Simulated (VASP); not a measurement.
# Si: single point with PBE

Si:

```
Si
1.0
     0.00000    2.62579    2.82403
     2.62579    0.00000    2.82403
     2.62579    2.62579    0.00000
Si
2
Direct
  0.50000 0.50000 0.50000
  0.75000 0.75000 0.75000
```

* Program: VASP 6.6.1
* Task: single point
* Functional: PBE
* Potentials or basis: VASP PAW PBE potentials, release 64 (Si)
* Cutoff: 520 eV
* k mesh: 10 × 10 × 10
* Occupations: gaussian, width 0.05 eV
* Spin: no spin polarisation
* Dipole correction: no
* Further INCAR settings: ALGO = Normal; EDIFF = 1e-07; NBANDS = 11

```json
{"Pressure": "4.6 GPa", "Band gap on the k mesh": "0.13 eV (least direct gap 2.25 eV)"}
```

Stress tensor (GPa, compression positive):
```
 7.27  0.00  0.00
 0.00  7.27  0.00
 0.00  0.00 -0.66
```

Levels at points of the mesh, in eV from the valence-band top:
```tsv
k point	band 1	band 2	band 3	band 4	band 5	band 6	band 7	band 8
(0.00, 0.00, 0.00)	-12.35	-0.57	0.00	0.00	2.32	2.32	2.58	3.41
(0.50, 0.00, 0.00)	-9.93	-7.29	-1.78	-1.04	1.22	3.10	3.43	7.62
(0.50, 0.50, 0.00)	-8.39	-8.39	-2.72	-2.72	0.86	0.86	10.21	10.21
(0.50, 0.00, 0.50)	-7.94	-7.94	-3.29	-3.29	0.27	0.27	9.48	9.48
```

Run time: 86 s on 1 thread of AMD EPYC 7R13 (shared host), peak memory 0.15 GiB.

Caveat: the cell stands under pressure. A k mesh can miss the band edges.
